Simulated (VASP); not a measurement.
# TiCd (P4/nmm) in VASP: electric field gradients with PBEsol

Aim: the electric field gradients of TiCd with PBEsol.

Program: VASP 6.6.1. These are calculated values, not measurements. Logs are shortened: lines on timing, memory, paths and dates and some standing lists are left out, and cuts for length are marked.

### Step 1. The cell of the first run

Symmetry: P4/nmm, No. 129, tetragonal system. The conventional cell has a = 2.904 Å, b = 2.904 Å, c = 8.775 Å, α = 90.00°, β = 90.00°, γ = 90.00°. Ti (site symmetry 4mm) has 8 Ti at 2.79 to 2.90 Å and 4 Cd at 3.08 Å within 3.7 Å. Within 3.8 Å of Cd (site symmetry 4mm) lie 8 Cd at 2.90 to 3.07 Å and 4 Ti at 3.08 Å.

### Step 2. Electric field gradients, PBEsol (zz strain of -2 %)

INCAR

```
PREC = Accurate
ENCUT = 520
EDIFF = 1E-8
ISMEAR = -1
SIGMA = 0.08
LREAL = False
LASPH = True
NELM = 60
ALGO = Normal
ISIF = 2
LWAVE = False
LCHARG = False
GGA = PS
LEFG = True
NBANDS = 32
```

KPOINTS

```
regular mesh
0
Gamma
  11 11 4
```

POSCAR

```
TiCd
1.0
    2.9040000000      0.0000000000      0.0000000000
    0.0000000000      2.9040000000      0.0000000000
    0.0000000000      0.0000000000      8.7749200000
Ti Cd
2 2
Direct
    0.0000000000      0.5000000000      0.6080000000
    0.5000000000      0.0000000000      0.3920000000
    0.0000000000      0.5000000000      0.1300000000
    0.5000000000      0.0000000000      0.8700000000
```

Potentials or basis: VASP PAW PBE potentials, release 64 (Ti_sv, Cd).

On the command line:

```sh
> cat potpaw_PBE.64/Ti_sv/POTCAR potpaw_PBE.64/Cd/POTCAR > POTCAR
> mpirun -np 1 vasp_std > vasp.out
```

OUTCAR:

```text
PREC = Accurate
   ENCUT = 520
   EDIFF = 1E-8
   ISMEAR = -1
   LREAL = False
   LASPH = True
   NELM = 60
   ISIF = 2
   GGA = PS

 ion  position               nearest neighbor table
   1  0.000  0.500  0.608-   2 2.79   2 2.79   2 2.79   2 2.79   4 3.08   4 3.08   4 3.08   4 3.08

   2  0.500  0.000  0.392-   1 2.79   1 2.79   1 2.79   1 2.79   3 3.08   3 3.08   3 3.08   3 3.08

   3  0.000  0.500  0.130-   4 3.07   4 3.07   4 3.07   4 3.07   2 3.08   2 3.08   2 3.08   2 3.08

   4  0.500  0.000  0.870-   3 3.07   3 3.07   3 3.07   3 3.07   1 3.08   1 3.08   1 3.08   1 3.08

  LATTYP: Found a simple tetragonal cell.
 ALAT       =     2.9040000000
 C/A-ratio  =     3.0216666667

  Lattice vectors:

 A1 = (   2.9040000000,   0.0000000000,   0.0000000000)
 A2 = (   0.0000000000,   2.9040000000,   0.0000000000)
 A3 = (   0.0000000000,   0.0000000000,   8.7749200000)

Analysis of symmetry for initial positions (statically):
=====================================================================
 Subroutine PRICEL returns:
 Original cell was already a primitive cell.

 Routine SETGRP: Setting up the symmetry group for a
 simple tetragonal supercell.

 Subroutine GETGRP returns: Found 16 space group operations
 (whereof  8 operations were pure point group operations)
 out of a pool of 16 trial point group operations.

The static configuration has the point symmetry D_2d.
 The point group associated with its full space group is D_4h.

Analysis of symmetry for dynamics (positions and initial velocities):
=====================================================================
 Subroutine PRICEL returns:
 Original cell was already a primitive cell.

 Routine SETGRP: Setting up the symmetry group for a
 simple tetragonal supercell.

 Subroutine GETGRP returns: Found 16 space group operations
 (whereof  8 operations were pure point group operations)
 out of a pool of 16 trial point group operations.

The dynamic configuration has the point symmetry D_2d.
 The point group associated with its full space group is D_4h.

 Subroutine INISYM returns: Found 16 space group operations
 (whereof  8 operations are pure point group operations),
 and found     1 'primitive' translations

----------------------------------------------------------------------------------------

                                     Primitive cell

  volume of cell :      74.0008

  direct lattice vectors                    reciprocal lattice vectors
     2.904000000  0.000000000  0.000000000     0.344352617  0.000000000  0.000000000
     0.000000000  2.904000000  0.000000000     0.000000000  0.344352617  0.000000000
     0.000000000  0.000000000  8.774920000     0.000000000  0.000000000  0.113961153

  length of vectors
     2.904000000  2.904000000  8.774920000     0.344352617  0.344352617  0.113961153

  position of ions in fractional coordinates (direct lattice)
     0.000000000  0.500000000  0.608000000
     0.500000000  0.000000000  0.392000000
     0.000000000  0.500000000  0.130000000
     0.500000000  0.000000000  0.870000000

  ion indices of the primitive-cell ions
   primitive index   ion index
                 1           1
                 2           2
                 3           3
                 4           4

----------------------------------------------------------------------------------------

 KPOINTS: regular mesh

Automatic generation of k-mesh.
 Grid dimensions read from file:
 generate k-points for:   11   11    4

 Generating k-lattice:

  Cartesian coordinates                     Fractional coordinates (reciprocal lattice)
     0.031304783  0.000000000  0.000000000     0.090909091  0.000000000  0.000000000
     0.000000000  0.031304783  0.000000000     0.000000000  0.090909091  0.000000000
     0.000000000  0.000000000  0.028490288     0.000000000  0.000000000  0.250000000

  Length of vectors
     0.031304783  0.031304783  0.028490288

[... 41 lines left out ...]
   NGX,Y,Z   is equivalent  to a cutoff of  13.74, 13.74, 13.26 a.u.
   NGXF,Y,Z  is equivalent  to a cutoff of  27.48, 27.48, 26.52 a.u.
 SYSTEM =  unknown system
   PREC   = accura    normal or accurate (medium, high low for compatibility)
   ISTART =      0    job   : 0-new  1-cont  2-samecut
   ICHARG =      2    charge: 1-file 2-atom 10-const
   ISPIN  =      1    spin polarized calculation?
   LNONCOLLINEAR =      F non collinear calculations
   LSORBIT =      F    spin-orbit coupling
   LASPH  =      T    aspherical Exc in radial PAW
   ENCUT  =  520.0 eV  38.22 Ry    6.18 a.u.   5.40  5.40 16.32*2*pi/ulx,y,z
   NELM   =     60;   NELMIN=  2; NELMDL= -5     # of ELM steps
   EDIFF  = 0.1E-07   stopping-criterion for ELM
   LREAL  =      F    real-space projection
   EDIFFG = 0.1E-06   stopping-criterion for IOM
   NSW    =      0    number of steps for IOM
   IBRION =     -1    ionic relax: 0-MD 1-quasi-New 2-CG
   NFREE  =      0    steps in history (QN), initial steepest desc. (CG)
   ISIF   =      2    stress and relaxation
   ISYM   =      2    0-nonsym 1-usesym 2-fastsym
   POTIM  = 0.5000    time-step for ionic-motion
   TEBEG  =    0.0;   TEEND  =   0.0 temperature during run
   PSTRESS=    0.0 pullay stress
   NELECT =      48.0000    total number of electrons
   NUPDOWN=      -1.0000    fix difference up-down
   EMIN   =  10.00;   EMAX   =-10.00  energy-range for DOS
   EFERMI =   0.00;   METHOD = LEGACY
   ISMEAR =    -1;   SIGMA  =   0.08  broadening in eV -4-tet -1-fermi 0-gaus
   EFERMI_NEDOS =   21; number of points for ismear=-14 and -15
   IALGO  =     38    algorithm
   IMIX   =      4    mixing-type and parameters
     AMIX     =   0.40;   BMIX     =  1.00
     AMIX_MAG =   1.60;   BMIX_MAG =  1.00
  volume/ion in A,a.u.               =      18.50       124.85
  Fermi-wavevector in a.u.,A,eV,Ry     =   1.417130  2.677988 27.324012  2.008258
  Thomas-Fermi vector in A             =   2.538393
   LORBIT       =      0    0 simple, 1 ext, 2 COOP (PROOUT), +10 PAW based schemes
   GGA     = PS    functional components
   LHFCALC =     F    Hartree Fock is set to
   AEXX    =    0.0000 exact exchange contribution
   IVDW    =     0    specifies the selected vdW correction
   LEPSILON=     F    determine dielectric tensor
   LRPA    =     F    only Hartree local field effects (RPA)
 non-spin polarized calculation
  energy-cutoff  :      520.00
  volume of cell :       74.00
 maximum number of plane-waves:      2033
 NGX is ok and might be reduce to    24
   NGX = 11   NGY = 11   NGZ = 33

 number of electron      47.9999998 magnetization

 Free energy of the ion-electron system (eV)
  ---------------------------------------------------
  ext. energy  EPLUGINS =         0.00000000
  ---------------------------------------------------
  free energy    TOTEN  =       -19.42281623 eV

  energy without entropy =      -19.36621862  energy(sigma->0) =      -19.39451742

 E-fermi :   5.5732     XC(G=0): -11.6855

 val. band max:        5.5494468757   @ k =   0.3636   0.0909   0.5000
 cond. band min:       5.5759938235   @ k =   0.4545   0.1818   0.0000
 fundamental gap:      0.0265469478
 Fermi energy:         5.5731933498

 k-point     1 :       0.0000    0.0000    0.0000
  band No.  band energies     occupation
      1     -51.1453      2.00000
      2     -51.0182      2.00000
      3     -27.6127      2.00000
      4     -27.3395      2.00000
      5     -27.3395      2.00000
      6     -27.2171      2.00000
[... 829 lines left out ...]
     31       8.6205      0.00000
     32       8.8930      0.00000

 [... further k-points ...]

------------------------ aborting loop because EDIFF is reached ----------------------------------------

  FORCE on cell =-STRESS in cart. coord.  units (eV):
  Direction    XX          YY          ZZ          XY          YZ          ZX
  --------------------------------------------------------------------------------------
  -------------------------------------------------------------------------------------
  Total       -0.7983059     -0.7983059     -0.0264142      0.0000000      0.0000000      0.0000000
  in kB      -17.2839707    -17.2839707     -0.5718885      0.0000000      0.0000000      0.0000000
  external PRESSURE =     -11.7132766 kB  Pullay stress =       0.0000000 kB

 VOLUME and BASIS-vectors are now :
 -----------------------------------------------------------------------------
  energy-cutoff  :      520.00
  volume of cell :       74.00
      direct lattice vectors                 reciprocal lattice vectors
     2.904000000  0.000000000  0.000000000     0.344352617  0.000000000  0.000000000
     0.000000000  2.904000000  0.000000000     0.000000000  0.344352617  0.000000000
     0.000000000  0.000000000  8.774920000     0.000000000  0.000000000  0.113961153

 POSITION                                       TOTAL-FORCE (eV/Angst)
 -----------------------------------------------------------------------------------
      0.00000      1.45200      5.33515         0.000000      0.000000      0.244241
      1.45200      0.00000      3.43977         0.000000      0.000000     -0.244241
      0.00000      1.45200      1.14074        -0.000000      0.000000      0.231842
      1.45200      0.00000      7.63418         0.000000      0.000000     -0.231842
 -----------------------------------------------------------------------------------
    total drift:                                0.000000      0.000000      0.000000

  FREE ENERGIE OF THE ION-ELECTRON SYSTEM (eV)
  ---------------------------------------------------
  free  energy   TOTEN  =       -19.4228162298 eV

  energy  without entropy=      -19.3662186167  energy(sigma->0) =      -19.39451742

 Electric field gradients (V/A^2)
---------------------------------------------------------------------
 ion       V_xx      V_yy      V_zz      V_xy      V_xz      V_yz
---------------------------------------------------------------------
   1       0.414     0.414    -0.828    -0.000     0.000    -0.000
   2       0.414     0.414    -0.828    -0.000     0.000     0.000
   3      19.048    19.048   -38.096    -0.000    -0.000    -0.000
   4      19.048    19.048   -38.096     0.000    -0.000     0.000
---------------------------------------------------------------------

 Electric field gradients after diagonalization (V/A^2)
 (convention: |V_zz| > |V_xx| > |V_yy|)
----------------------------------------------------------------------
 ion       V_xx      V_yy      V_zz     asymmetry (V_yy - V_xx)/ V_zz
----------------------------------------------------------------------
   1       0.414     0.414    -0.828       0.000
   2       0.414     0.414    -0.828       0.000
   3      19.048    19.048   -38.096       0.000
   4      19.048    19.048   -38.096       0.000
----------------------------------------------------------------------

           NMR quadrupolar parameters

 Cq : quadrupolar parameter    Cq=e*Q*V_zz/h
 eta: asymmetry parameters     (V_yy - V_xx)/ V_zz
 Q  : nuclear electric quadrupole moment in mb (millibarn)
----------------------------------------------------------------------
 ion       Cq(MHz)       eta       Q (mb)
----------------------------------------------------------------------
   1      -0.002       0.000       1.000
   2      -0.002       0.000       1.000
   3      -0.092       0.000       1.000
   4      -0.092       0.000       1.000
----------------------------------------------------------------------
```

Wall time 6 min (1 thread of Oxide Virtual Turin-like, shared host); peak memory 0.24 GiB.

What came out:

```yaml
Free_energy: -19.4228 eV
Pressure: -1.2 GPa
Largest_force: 0.244 eV/Å
Band_gap_on_the_k_mesh: zero (bands 24 and 25 overlap by 0.58 eV)
Largest_electric_field_gradient_by_atom: Ti -0.8; Cd -38.1 V/Å²
```

Forces on the atoms (eV/Å):
```
Ti   0.000  0.000  0.244
Ti   0.000  0.000 -0.244
Cd   0.000  0.000  0.232
Cd   0.000  0.000 -0.232
```

Stress tensor (GPa, compression positive):
```
-1.73  0.00  0.00
 0.00 -1.73  0.00
 0.00  0.00 -0.06
```

Electric field gradients, principal values (V/Å²):
| atom | least | middle | greatest (by size) |
| --- | --- | --- | --- |
| 1 Ti | 0.414 | 0.414 | -0.828 |
| 2 Ti | 0.414 | 0.414 | -0.828 |
| 3 Cd | 19.048 | 19.048 | -38.096 |
| 4 Cd | 19.048 | 19.048 | -38.096 |

Caveat: the cell differs from its parent crystal (zz strain of -2 %); without QUAD_EFG the Cq values of the log hold for a quadrupole moment of 1 mb, not for the nuclei; the PAW data sets were made with another functional, which shifts forces and pressure a little.

The gap in the log of VASP goes by the Fermi energy; the results here count the filled bands.